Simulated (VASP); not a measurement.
# BaCd4Pt2 (P4_2/mnm) in VASP: a series of runs, part 3 of 3

VASP 6.6.1.

## 5. Single point, r2SCAN

This run uses another cell than the first one, of 22.22 Å³/atom.

Input file POSCAR:

```
BaCd4Pt2
1.0
    8.3678175400      0.0000000000      0.0000000000
    0.0000000000      8.3678175400      0.0000000000
    0.0000000000      0.0000000000      4.4434544600
Ba Cd Pt
2 8 4
Direct
    0.0000000000      0.0000000000      0.0000000000
    0.5000000000      0.5000000000      0.5000000000
    0.8429680536      0.4102796879      0.0000000000
    0.0897203121      0.3429680536      0.5000000000
    0.1570319464      0.5897203121      0.0000000000
    0.9102796879      0.6570319464      0.5000000000
    0.3429680536      0.0897203121      0.5000000000
    0.5897203121      0.1570319464      0.0000000000
    0.6570319464      0.9102796879      0.5000000000
    0.4102796879      0.8429680536      0.0000000000
    0.2794940338      0.2794940338      0.0000000000
    0.2205059662      0.7794940338      0.5000000000
    0.7205059662      0.7205059662      0.0000000000
    0.7794940338      0.2205059662      0.5000000000
```

Input file INCAR.step1:

```
SYSTEM = BaCd4Pt2
  PREC = Accurate
  ENCUT = 520
  ISMEAR = -1
  SIGMA = 0.1
  LREAL = .False.
  LASPH = .True.
  NELM = 100
  NBANDS = 91
  GGA = PE
  ALGO = Normal
  EDIFF = 1E-4
  LWAVE = .True.
  LCHARG = .False.
  LUSENCCL = .False.
```

Input file INCAR.step2:

```
SYSTEM = BaCd4Pt2
  PREC = Accurate
  ENCUT = 520
  EDIFF = 1E-6
  ISMEAR = -1
  SIGMA = 0.1
  LREAL = .False.
  LASPH = .True.
  NELM = 100
  ALGO = Normal
  ISIF = 2
  LWAVE = .False.
  LCHARG = .False.
  METAGGA = R2SCAN
  LMIXTAU = .True.
  NBANDS = 91
  ISTART = 1
  LUSENCCL = .False.
```

Input file KPOINTS:

```
Automatic mesh
0
Gamma
  4 4 8
  0 0 0
```

Potentials or basis: VASP PAW PBE potentials, release 64 (Ba_sv, Cd, Pt).

Command:

```console
> cat potpaw_PBE.64/Ba_sv/POTCAR potpaw_PBE.64/Cd/POTCAR potpaw_PBE.64/Pt/POTCAR > POTCAR
> cp INCAR.step1 INCAR
> mpirun -np 1 vasp_std > vasp.out
> cp INCAR.step2 INCAR
> mpirun -np 1 vasp_std > vasp.out
```

OUTCAR:

```text
SYSTEM = BaCd4Pt2
   PREC = Accurate
   ENCUT = 520
   EDIFF = 1E-6
   ISMEAR = -1
   LREAL = .False.
   LASPH = .True.
   NELM = 100
   ISIF = 2
   METAGGA = R2SCAN
   ISTART = 1

 ion  position               nearest neighbor table
   1  0.000  0.000  0.000-  11 3.31  13 3.31  12 3.43  14 3.43  12 3.43  14 3.43   8 3.68  10 3.68
                             3 3.68   5 3.68   9 3.71   6 3.71   4 3.71   6 3.71   7 3.71   9 3.71
   2  0.500  0.500  0.500-  12 3.31  14 3.31  13 3.43  11 3.43  11 3.43  13 3.43   7 3.68   9 3.68
                             4 3.68   6 3.68   3 3.71  10 3.71   3 3.71   5 3.71   8 3.71  10 3.71
   3  0.843  0.410  0.000-  14 2.78  14 2.78  13 2.79   8 3.00   5 3.03   4 3.08   4 3.08   6 3.08
                             6 3.08   1 3.68   2 3.71   2 3.71
   4  0.090  0.343  0.500-  11 2.78  11 2.78  14 2.79   7 3.00   6 3.03   5 3.08   3 3.08   5 3.08
                             3 3.08   2 3.68   1 3.71   1 3.71
   5  0.157  0.590  0.000-  12 2.78  12 2.78  11 2.79  10 3.00   3 3.03   4 3.08   4 3.08   6 3.08
                             6 3.08   1 3.68   2 3.71   2 3.71
   6  0.910  0.657  0.500-  13 2.78  13 2.78  12 2.79   9 3.00   4 3.03   3 3.08   3 3.08   5 3.08
                             5 3.08   2 3.68   1 3.71   1 3.71
   7  0.343  0.090  0.500-  11 2.78  11 2.78  12 2.79   4 3.00   9 3.03  10 3.08   8 3.08  10 3.08
                             8 3.08   2 3.68   1 3.71   1 3.71
   8  0.590  0.157  0.000-  14 2.78  14 2.78  11 2.79   3 3.00  10 3.03   7 3.08   7 3.08   9 3.08
                             9 3.08   1 3.68   2 3.71   2 3.71
   9  0.657  0.910  0.500-  13 2.78  13 2.78  14 2.79   6 3.00   7 3.03  10 3.08   8 3.08  10 3.08
                             8 3.08   2 3.68   1 3.71   1 3.71
  10  0.410  0.843  0.000-  12 2.78  12 2.78  13 2.79   5 3.00   8 3.03   9 3.08   7 3.08   9 3.08
                             7 3.08   1 3.68   2 3.71   2 3.71
  11  0.279  0.279  0.000-   4 2.78   7 2.78   4 2.78   7 2.78   5 2.79   8 2.79   1 3.31   2 3.43
                             2 3.43
  12  0.221  0.779  0.500-   5 2.78  10 2.78   5 2.78  10 2.78   7 2.79   6 2.79   2 3.31   1 3.43
                             1 3.43
  13  0.721  0.721  0.000-   6 2.78   9 2.78   6 2.78   9 2.78   3 2.79  10 2.79   1 3.31   2 3.43
                             2 3.43
  14  0.779  0.221  0.500-   3 2.78   8 2.78   3 2.78   8 2.78   4 2.79   9 2.79   2 3.31   1 3.43
                             1 3.43

  LATTYP: Found a simple tetragonal cell.
 ALAT       =     8.3678175400
 C/A-ratio  =     0.5310171307

  Lattice vectors:

 A1 = (   8.3678175400,   0.0000000000,   0.0000000000)
 A2 = (   0.0000000000,   8.3678175400,   0.0000000000)
 A3 = (   0.0000000000,   0.0000000000,   4.4434544600)

Analysis of symmetry for initial positions (statically):
=====================================================================
 Subroutine PRICEL returns:
 Original cell was already a primitive cell.

 Routine SETGRP: Setting up the symmetry group for a
 simple tetragonal supercell.

 Subroutine GETGRP returns: Found 16 space group operations
 (whereof  8 operations were pure point group operations)
 out of a pool of 16 trial point group operations.

The static configuration has the point symmetry D_2h.
 The point group associated with its full space group is D_4h.

Analysis of symmetry for dynamics (positions and initial velocities):
=====================================================================
 Subroutine PRICEL returns:
 Original cell was already a primitive cell.

 Routine SETGRP: Setting up the symmetry group for a
[... 123 lines left out ...]
   ISTART =      1    job   : 0-new  1-cont  2-samecut
   ICHARG =      0    charge: 1-file 2-atom 10-const
   ISPIN  =      1    spin polarized calculation?
   LNONCOLLINEAR =      F non collinear calculations
   LSORBIT =      F    spin-orbit coupling
   LASPH  =      T    aspherical Exc in radial PAW
   ENCUT  =  520.0 eV  38.22 Ry    6.18 a.u.  15.56 15.56  8.26*2*pi/ulx,y,z
   NELM   =    100;   NELMIN=  2; NELMDL=  0     # of ELM steps
   EDIFF  = 0.1E-05   stopping-criterion for ELM
   LREAL  =      F    real-space projection
   EDIFFG = 0.1E-04   stopping-criterion for IOM
   NSW    =      0    number of steps for IOM
   IBRION =     -1    ionic relax: 0-MD 1-quasi-New 2-CG
   NFREE  =      0    steps in history (QN), initial steepest desc. (CG)
   ISIF   =      2    stress and relaxation
   ISYM   =      2    0-nonsym 1-usesym 2-fastsym
   POTIM  = 0.5000    time-step for ionic-motion
   TEBEG  =    0.0;   TEEND  =   0.0 temperature during run
   PSTRESS=    0.0 pullay stress
   NELECT =     156.0000    total number of electrons
   NUPDOWN=      -1.0000    fix difference up-down
   EMIN   =  10.00;   EMAX   =-10.00  energy-range for DOS
   EFERMI =   0.00;   METHOD = LEGACY
   ISMEAR =    -1;   SIGMA  =   0.10  broadening in eV -4-tet -1-fermi 0-gaus
   EFERMI_NEDOS =   21; number of points for ismear=-14 and -15
   IALGO  =     38    algorithm
   IMIX   =      4    mixing-type and parameters
     AMIX     =   0.40;   BMIX     =  1.00
     AMIX_MAG =   1.60;   BMIX_MAG =  1.00
  volume/ion in A,a.u.               =      22.22       149.97
  Fermi-wavevector in a.u.,A,eV,Ry     =   1.300573  2.457726 23.014112  1.691489
  Thomas-Fermi vector in A             =   2.431763
   LORBIT       =      0    0 simple, 1 ext, 2 COOP (PROOUT), +10 PAW based schemes
   METAGGA = R2SCAN    functional components
   LHFCALC =     F    Hartree Fock is set to
   AEXX    =    0.0000 exact exchange contribution
   IVDW    =     0    specifies the selected vdW correction
   LEPSILON=     F    determine dielectric tensor
   LRPA    =     F    only Hartree local field effects (RPA)
 non-spin polarized calculation
  energy-cutoff  :      520.00
  volume of cell :      311.13
 maximum number of plane-waves:      8433
 NGX is ok and might be reduce to    64
   NGX = 31   NGY = 31   NGZ = 17

 number of electron     156.0000016 magnetization

 Free energy of the ion-electron system (eV)
  ---------------------------------------------------
  ext. energy  EPLUGINS =         0.00000000
  ---------------------------------------------------
  free energy    TOTEN  =      -426.99317327 eV

  energy without entropy =     -426.83223122  energy(sigma->0) =     -426.91270225

 E-fermi :   4.3159     XC(G=0): -11.7283

 val. band max:        4.3042871840   @ k =   0.5000   0.0000   0.3750
 cond. band min:       4.3369413312   @ k =   0.5000   0.0000   0.2500
 fundamental gap:      0.0326541472
 Fermi energy:         4.3159448618

 k-point     1 :       0.0000    0.0000    0.0000
  band No.  band energies     occupation
      1     -24.4020      2.00000
      2     -24.3990      2.00000
      3      -9.4128      2.00000
      4      -9.4128      2.00000
      5      -9.3238      2.00000
      6      -9.3238      2.00000
[... 2221 lines left out ...]
     89       7.1331      0.00000
     90       7.1331      0.00000

 [... further k-points ...]

 [bands above 90 left out]

------------------------ aborting loop because EDIFF is reached ----------------------------------------

  FORCE on cell =-STRESS in cart. coord.  units (eV):
  Direction    XX          YY          ZZ          XY          YZ          ZX
  --------------------------------------------------------------------------------------
  -------------------------------------------------------------------------------------
  Total        4.8894460      4.8894460      5.0274654      0.0000000      0.0000000      0.0000000
  in kB       25.1782243     25.1782243     25.8889560      0.0000000      0.0000000      0.0000000
  external PRESSURE =      25.4151348 kB  Pullay stress =       0.0000000 kB

 VOLUME and BASIS-vectors are now :
 -----------------------------------------------------------------------------
  energy-cutoff  :      520.00
  volume of cell :      311.13
      direct lattice vectors                 reciprocal lattice vectors
     8.367817540  0.000000000  0.000000000     0.119505474  0.000000000  0.000000000
     0.000000000  8.367817540  0.000000000     0.000000000  0.119505474  0.000000000
     0.000000000  0.000000000  4.443454460     0.000000000  0.000000000  0.225050129

 POSITION                                       TOTAL-FORCE (eV/Angst)
 -----------------------------------------------------------------------------------
      0.00000      0.00000      0.00000         0.000000      0.000000      0.000000
      4.18391      4.18391      2.22173         0.000000      0.000000      0.000000
      7.05380      3.43315      0.00000         0.011233      0.008776     -0.000000
      0.75076      2.86989      2.22173        -0.008776      0.011233      0.000000
      1.31401      4.93467      0.00000        -0.011233     -0.008776      0.000000
      7.61705      5.49792      2.22173         0.008776     -0.011233      0.000000
      2.86989      0.75076      2.22173         0.011233     -0.008776     -0.000000
      4.93467      1.31401      0.00000        -0.008776     -0.011233     -0.000000
      5.49792      7.61705      2.22173        -0.011233      0.008776      0.000000
      3.43315      7.05380      0.00000         0.008776      0.011233      0.000000
      2.33876      2.33876      0.00000         0.011466      0.011466      0.000000
      1.84515      6.52266      2.22173        -0.011466      0.011466      0.000000
      6.02906      6.02906      0.00000        -0.011466     -0.011466     -0.000000
      6.52266      1.84515      2.22173         0.011466     -0.011466     -0.000000
 -----------------------------------------------------------------------------------
    total drift:                               -0.000000      0.000000      0.000000

  FREE ENERGIE OF THE ION-ELECTRON SYSTEM (eV)
  ---------------------------------------------------
  free  energy   TOTEN  =      -426.9931732730 eV

  energy  without entropy=     -426.8322312237  energy(sigma->0) =     -426.91270225
```

It took 9.6 min on 1 × NVIDIA H100 80GB with 1 thread of AMD EPYC 7R13 (Zen 3), shared host; peak memory 1.9 GiB.

Results:

```yaml
Free_energy: -426.9932 eV
Pressure: 2.5 GPa
Largest_force: 0.016 eV/Å
Band_gap_on_the_k_mesh: zero (bands 78 and 79 overlap by 1.64 eV)
```

Forces on the atoms (eV/Å):
```
Ba   0.000  0.000  0.000
Ba   0.000  0.000  0.000
Cd   0.011  0.009  0.000
Cd  -0.009  0.011  0.000
Cd  -0.011 -0.009  0.000
Cd   0.009 -0.011  0.000
Cd   0.011 -0.009  0.000
Cd  -0.009 -0.011  0.000
Cd  -0.011  0.009  0.000
Cd   0.009  0.011  0.000
Pt   0.011  0.011  0.000
Pt  -0.011  0.011  0.000
Pt  -0.011 -0.011  0.000
Pt   0.011 -0.011  0.000
```

Levels at points of the mesh, in eV from the Fermi level:
| k point | band 76 | band 77 | band 78 | band 79 | band 80 | band 81 |
| --- | --- | --- | --- | --- | --- | --- |
| (0.00, 0.00, 0.00) | -1.56 | -0.15 | 0.42 | 1.25 | 1.82 | 1.82 |
| (0.50, 0.00, 0.00) | -0.18 | 0.53 | 0.53 | 1.08 | 1.08 | 1.42 |
| (0.50, 0.50, 0.00) | -1.11 | 0.10 | 0.10 | 1.03 | 1.03 | 1.20 |
| (0.00, 0.00, 0.50) | -1.71 | -1.66 | -1.66 | -0.40 | -0.40 | 0.60 |
| (0.50, 0.00, 0.50) | -2.15 | -0.99 | -0.99 | -0.80 | -0.80 | 0.60 |
| (0.50, 0.50, 0.50) | -2.13 | -0.49 | -0.49 | -0.10 | -0.10 | 0.65 |

Caveat: the PAW data sets were made with another functional, which shifts forces and pressure a little; spin-orbit coupling is left out, which moves the levels of the heavy elements.

## 6. The runs side by side

| cell | k mesh | gap on the mesh (eV) | pressure (GPa) | largest force (eV/Å) |
| --- | --- | --- | --- | --- |
| a = 8.424, b = 8.424, c = 4.473 Å, 14 atoms, atomic positions A | 4 × 4 × 7 | none | 0.8 | 0.02 |
| a = 8.252, b = 8.252, c = 4.382 Å, 14 atoms, atomic positions B | 4 × 4 × 8 | none | 6.7 | 0.02 |
| a = 8.311, b = 8.311, c = 4.413 Å, 14 atoms, atomic positions C | 4 × 4 × 8 | none | 4.5 | 0.02 |
| a = 8.368, b = 8.368, c = 4.443 Å, 14 atoms, atomic positions D | 4 × 4 × 8 | none | 2.5 | 0.02 |

Alike in all rows: task single point; level r2SCAN; potentials or basis VASP PAW PBE potentials, release 64 (Ba_sv, Cd, Pt); no spin polarisation; cutoff (eV) 520; smearing fermi-dirac 0.1 eV.

Caveats: the PAW data sets were made with another functional, which shifts forces and pressure a little; spin-orbit coupling is left out, which moves the levels of the heavy elements; the cell stands under pressure (at least some runs).

Absolute energies hang on the potentials; compare differences alone.

The gap in the log of VASP goes by the Fermi energy; the results here count the filled bands.